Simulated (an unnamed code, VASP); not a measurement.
**Cross-check of MnAs between VASP and the unnamed code**

Wanted: the spread between two codes on one cell, functional and k mesh. The cell is taken from a series of VASP runs on this material, whose earlier steps may have relaxed, scaled or displaced it; both programs get it as it stands.

Calculated with the unnamed code; plane waves, with VASP 6.6.1 beside it; relaxation of cell and atoms at PBEsol with D3(BJ) and relaxation of cell and atoms at r2SCAN.

### Step 1. The starting structure

The structure is hexagonal, space group P6_3/mmc (No. 194). The conventional cell has a = 3.521 Å, b = 3.521 Å, c = 5.282 Å, α = 90.00°, β = 90.00°, γ = 120.00°. As has 6 Mn at 2.42 Å nearest. Nearest to Mn lie 6 As at 2.42 Å and 2 Mn at 2.64 Å. Farther neighbours are not listed.

As a file:

```
As Mn
1.0
     3.52097    0.00000    0.00000
    -1.76048    3.04925    0.00000
     0.00000    0.00000    5.28202
As Mn
2 2
Direct
  0.33333 0.66667 0.25000
  0.66667 0.33333 0.75000
  0.00000 0.00000 0.50000
  0.00000 0.00000 0.00000
```

### Step 2. VASP: relaxation of cell and atoms, PBEsol with D3(BJ)

The relaxed volume is the usual yardstick between codes: its relative difference is about their pressure difference at one cell divided by the bulk modulus.

Lines of VASP's logs that name or quote its potential files are left out.

INCAR

```
SYSTEM = MnAs
PREC = Accurate
ENCUT = 450
EDIFF = 1E-06
NELM = 100
ISMEAR = 1
SIGMA = 0.15
LREAL = .FALSE.
ALGO = Normal
GGA = PS
IVDW = 12
NBANDS = 31
ISPIN = 2
MAGMOM = 0 0 4 4
LASPH = .TRUE.
LMAXMIX = 4
LORBIT = 11
LWAVE = .FALSE.
LCHARG = .FALSE.
KPAR = 8
IBRION = 2
NSW = 50
ISIF = 3
EDIFFG = -0.006
```

POSCAR

```
MnAs
1.0
    3.5209655853      0.0000000000      0.0000000000
   -1.7604827927      3.0492456427      0.0000000000
    0.0000000000      0.0000000000      5.2820214469
As Mn
2 2
Direct
    0.3333333333      0.6666666667      0.2500000000
    0.6666666667      0.3333333333      0.7500000000
    0.0000000000      0.0000000000      0.5000000000
    0.0000000000      0.0000000000      0.0000000000
```

KPOINTS

```
Automatic mesh
0
Gamma
12 12 6
0 0 0
```

PAW data sets: As and Mn_pv (PBE family, release 64).

Launch:

```console
$ mpirun -np 8 vasp_std
```

Numbers of over 12 decimals in the logs are rounded to 6 here.

What it wrote:

```text
[banner, memory and clock lines left out]
running    8 mpi-ranks, on    1 nodes
 distrk:  each k-point on    1 cores,    8 groups
 distr:  one band on    1 cores,    1 groups

 POSCAR found type information on POSCAR AsMn
 POSCAR found :  2 types and       4 ions
|                                                                             |
|           W    W    AA    RRRRR   N    N  II  N    N   GGGG   !!!           |
|           W    W   A  A   R    R  NN   N  II  NN   N  G    G  !!!           |
|           W    W  A    A  R    R  N N  N  II  N N  N  G       !!!           |
|           W WW W  AAAAAA  RRRRR   N  N N  II  N  N N  G  GGG   !            |
|           WW  WW  A    A  R   R   N   NN  II  N   NN  G    G                |
|           W    W  A    A  R    R  N    N  II  N    N   GGGG   !!!           |
|                                                                             |
|     For optimal performance we recommend to set                             |
|       NCORE = 2 up to number-of-cores-per-socket                            |
|     NCORE specifies how many cores store one orbital (NPAR=cpu/NCORE).      |
|     This setting can greatly improve the performance of VASP for DFT.       |
|     The default, NCORE=1 might be grossly inefficient on modern             |
|     multi-core architectures or massively parallel machines. Do your        |
|     Unfortunately you need to use the default for GW and RPA                |
|     calculations (for HF NCORE is supported but not extensively tested      |
|     yet).                                                                   |
|                                                                             |

|                                                                             |
|               ----> ADVICE to this user running VASP <----                  |
|                                                                             |
|     You enforced a specific xc type in the INCAR file but a different       |
|     [... a line on the potential file left out ...]
|     I HOPE YOU KNOW WHAT YOU ARE DOING!                                     |
|                                                                             |

 LDA part: xc-table for (Slater+PW92), standard interpolation
 POSCAR, INCAR and KPOINTS ok, starting setup
 FFT: planning ... GRIDC
 FFT: planning ... GRID_SOFT
 FFT: planning ... GRID
 WAVECAR not read
 entering main loop
       N       E                     dE             d eps       ncg     rms          rms(c)
DAV:   1     0.338339950279E+03    0.33834E+03   -0.17854E+04  9744   0.119E+03
DAV:   2    -0.135075154846E+02   -0.35185E+03   -0.33382E+03  9585   0.362E+02
DAV:   3    -0.324284489796E+02   -0.18921E+02   -0.18571E+02 11094   0.928E+01
DAV:   4    -0.326927474952E+02   -0.26430E+00   -0.26405E+00 10216   0.110E+01
DAV:   5    -0.326960246026E+02   -0.32771E-02   -0.32771E-02 11021   0.128E+00    0.232E+01
DAV:   6    -0.329620781478E+02   -0.26605E+00   -0.19299E+01 10285   0.508E+01    0.176E+01
DAV:   7    -0.305891685216E+02    0.23729E+01   -0.96231E+00 10383   0.352E+01    0.615E+00
DAV:   8    -0.305048447123E+02    0.84324E-01   -0.42903E-01 10411   0.473E+00    0.234E+00
DAV:   9    -0.304911115357E+02    0.13733E-01   -0.40582E-02 10866   0.179E+00    0.799E-01
DAV:  10    -0.304905012899E+02    0.61025E-03   -0.38755E-03 10103   0.482E-01    0.293E-01
DAV:  11    -0.304908076578E+02   -0.30637E-03   -0.43544E-04 10628   0.126E-01    0.116E-01
DAV:  12    -0.304908294115E+02   -0.21754E-04   -0.14957E-04 10103   0.805E-02    0.521E-02
DAV:  13    -0.304908391903E+02   -0.97789E-05   -0.34502E-05 10773   0.449E-02    0.211E-02
DAV:  14    -0.304908401858E+02   -0.99550E-06   -0.21337E-06  8123   0.129E-02
   1 F= -.32098453E+02 E0= -.32098275E+02  d E =-.320985E+02  mag=     4.4633
[... from here on, the cycles between the ionic steps are left out ...]
   2 F= -.32098741E+02 E0= -.32098529E+02  d E =-.288125E-03  mag=     4.4140
   3 F= -.32098741E+02 E0= -.32098530E+02  d E =-.288443E-03  mag=     4.4142
   4 F= -.32098721E+02 E0= -.32098511E+02  d E =0.199707E-04  mag=     4.3936
   5 F= -.32098736E+02 E0= -.32098524E+02  d E =0.507583E-05  mag=     4.4006
   6 F= -.32098740E+02 E0= -.32098528E+02  d E =0.111800E-05  mag=     4.4040
   7 F= -.32098743E+02 E0= -.32098530E+02  d E =-.161113E-05  mag=     4.4091
   8 F= -.32098763E+02 E0= -.32098553E+02  d E =-.200350E-04  mag=     4.4105
 trial-energy change:   -0.000020  1 .order   -0.000020   -0.000025   -0.000016
 step:   2.2328(harm=  2.2328)  dis= 0.00000  next Energy=   -32.098776 (dE=-0.329E-04)
 bond charge predicted
       N       E                     dE             d eps       ncg     rms          rms(c)
DAV:   1    -0.304855701112E+02   -0.71528E-03   -0.67166E-03 10992   0.557E-01    0.132E-01
DAV:   2    -0.304853824828E+02    0.18763E-03   -0.46333E-04 10140   0.231E-01    0.752E-02
DAV:   3    -0.304853362922E+02    0.46191E-04   -0.15671E-04 10412   0.148E-01    0.538E-02
DAV:   4    -0.304853108195E+02    0.25473E-04   -0.52283E-05 10390   0.692E-02    0.136E-02
DAV:   5    -0.304853108517E+02   -0.32205E-07   -0.29783E-06  8412   0.117E-02
   9 F= -.32098768E+02 E0= -.32098562E+02  d E =-.251777E-04  mag=     4.4130
 curvature:  -1.29 expect dE=-0.146E-04 dE for cont linesearch -0.330E-06
 trial: gam= 0.69517 g(F)=  0.810E-48 g(S)=  0.113E-04 ort =-0.295E-05 (trialstep = 0.113E+01)
 search vector abs. value=  0.237E-04
 reached required accuracy - stopping structural energy minimisation
```

OUTCAR, selected parts (step 2):

```text
ion  position               nearest neighbor table
   1  0.333  0.667  0.250-   3 2.42   4 2.42   3 2.42   4 2.42   3 2.42   4 2.42
   2  0.667  0.333  0.750-   3 2.42   4 2.42   3 2.42   4 2.42   3 2.42   4 2.42
   3  0.000  0.000  0.500-   1 2.42   2 2.42   2 2.42   1 2.42   2 2.42   1 2.42   4 2.64   4 2.64

  LATTYP: Found a hexagonal cell.
 ALAT       =     3.5209655853
 C/A-ratio  =     1.5001627590

 Subroutine GETGRP returns: Found 24 space group operations
 (whereof 12 operations were pure point group operations)

The static configuration has the point symmetry D_3d.
 The point group associated with its full space group is D_6h.

 Found     76 irreducible k-points:

   k-points           NKPTS =     76   k-points in BZ     NKDIM =     76   number of bands    NBANDS=     31

   dimension x,y,z NGX =    24 NGY =   24 NGZ =   40
   dimension x,y,z NGXF=    48 NGYF=   48 NGZF=   80

   ENCUT  =  450.0 eV  33.07 Ry    5.75 a.u.   6.09  6.09  9.14*2*pi/ulx,y,z

   NELECT =      36.0000    total number of electrons

 k-points in reciprocal lattice and weights: Automatic mesh
   0.00000000  0.00000000  0.00000000       0.001
   0.08333333  0.00000000  0.00000000       0.007
   0.16666667  0.00000000  0.00000000       0.007
   0.25000000  0.00000000  0.00000000       0.007
   0.33333333  0.00000000  0.00000000       0.007
   0.41666667  0.00000000  0.00000000       0.007
   0.50000000  0.00000000  0.00000000       0.003
   0.08333333  0.08333333  0.00000000       0.007
   0.16666667  0.08333333  0.00000000       0.014
[...]
0.33333333  0.25000000  0.50000000       0.014
   0.33333333  0.33333333  0.50000000       0.002

 Edisp (eV)   -1.61391

 average (electrostatic) potential at core
       1 -46.1087       2 -46.1087       3 -65.9035       4 -65.9035

 E-fermi :   8.6486

 spin component 1
 k-point     1 :       0.0000    0.0000    0.0000
  band No.  band energies     occupation
    ...
     14       5.8510      1.00000
     15       6.2472      1.00000
     16       6.2472      1.00000
     17       7.4810      1.00000
     18       7.4810      1.00000
     19       9.3006     -0.00000
     20       9.5313     -0.00000
     21       9.5313     -0.00000
     22      10.8593     -0.00000
     23      12.7022      0.00000
    ...

 k-point     2 :       0.0833    0.0000    0.0000
  band No.  band energies     occupation
    ...
     14       5.7894      1.00000
     15       6.1202      1.00000
     16       6.2919      1.00000
     17       7.4349      1.00000
     18       7.4772      1.00000
     19       9.0533     -0.00046
     20       9.2720     -0.00000
     21       9.4088     -0.00000
     22      11.0325     -0.00000
     23      11.7723      0.00000
    ...

 k-point     3 :       0.1667    0.0000    0.0000
  band No.  band energies     occupation
    ...
     15       5.7996      1.00000
     16       6.4182      1.00000
     17       7.3402      1.00000
     18       7.4672      1.00000
     19       8.1974      1.00009
     20       9.0245     -0.00113
     21       9.1745     -0.00000
     22      10.9379     -0.00000
     23      11.3833     -0.00000
     24      12.5768      0.00000
    ...

 k-point     4 :       0.2500    0.0000    0.0000
  band No.  band energies     occupation
    ...
     16       6.6013      1.00000
     17       7.2457      1.00000
     18       7.4541      1.00000
     19       7.6030      1.00000
     20       8.4367      1.03131
     21       8.9603     -0.00616
     22      10.1775     -0.00000
     23      11.5334     -0.00000
     24      12.7057      0.00000
     25      14.1472      0.00000
    ...

 k-point     5 :       0.3333    0.0000    0.0000
  band No.  band energies     occupation
    ...
     17       7.1675      1.00000
     18       7.2743      1.00000
     19       7.4423      1.00000
     20       7.7762      1.00000
     21       8.5496      0.94506
     22       9.6230     -0.00000
     23      11.2861     -0.00000
     24      12.9008      0.00000
     25      14.0656      0.00000
     26      15.3291      0.00000
    ...

 k-point     6 :       0.4167    0.0000    0.0000
  band No.  band energies     occupation
    ...
     17       7.0735      1.00000
     18       7.1121      1.00000
     19       7.1498      1.00000
     20       7.4358      1.00000
     21       7.9857      1.00000
     22       9.3488     -0.00000
     23      10.9753     -0.00000
     24      13.0538      0.00000
     25      14.0767      0.00000
     26      14.6520      0.00000
    ...

 Edisp (eV)   -1.61346

  Total      -0.01810    -0.01810    -0.01687     0.00000     0.00000     0.00000
  in kB      -0.51322    -0.51322    -0.47839     0.00000     0.00000     0.00000
  external pressure =       -0.50 kB  Pullay stress =        0.00 kB

  energy-cutoff  :      450.00
  volume of cell :       56.51
      direct lattice vectors                 reciprocal lattice vectors
     3.514112901  0.000000000 -0.000000000     0.284566839  0.164294741  0.000000000
    -1.757056450  3.043311044  0.000000000    -0.000000000  0.328589482 -0.000000000
    -0.000000000  0.000000000  5.283830220     0.000000000 -0.000000000  0.189256649

 POSITION                                       TOTAL-FORCE (eV/Angst)
 -----------------------------------------------------------------------------------
     -0.00000      2.02887      1.32096         0.000000      0.000000      0.000000
      1.75706      1.01444      3.96287        -0.000000     -0.000000      0.000000
     -0.00000      0.00000      2.64192         0.000000     -0.000000      0.000000
      0.00000      0.00000      0.00000         0.000000      0.000000      0.000000
 -----------------------------------------------------------------------------------
    total drift:                               -0.000000      0.000000     -0.000000

  FREE ENERGIE OF THE ION-ELECTRON SYSTEM (eV)
  ---------------------------------------------------
  free  energy   TOTEN  =       -32.0987681145 eV

  energy  without entropy=      -32.0981512438  energy(sigma->0) =      -32.09856249

 reached required accuracy - stopping structural energy minimisation

 total charge
# of ion       s       p       d       tot
------------------------------------------
    1        1.208   1.584   0.091   2.883
    2        1.208   1.584   0.091   2.883
    3        0.323   6.329   5.250  11.902
    4        0.323   6.329   5.250  11.902
--------------------------------------------------
tot          3.063  15.826  10.681  29.570

 magnetization (x)
# of ion       s       p       d       tot
------------------------------------------
    1       -0.006  -0.083   0.006  -0.083
    2       -0.006  -0.083   0.006  -0.083
    3        0.024   0.022   2.206   2.252
    4        0.024   0.022   2.206   2.252
--------------------------------------------------
tot          0.038  -0.123   4.423   4.338

[... 6 further parts left out ...]
```

(Part 1 of 2 ends here.)

[Lines on the potential files, build, host, timing and source positions are cut from VASP's logs without a mark.]

[Logs are printed without paths, hosts, clocks, repeated set-up lines and the standing remarks that a program may print on its own settings, such as how far it seeks lower states.]

[Hosts, paths, dates, database ids (printed as entryN), source tags and the programs' standing remarks are cut or masked in the printed files.]
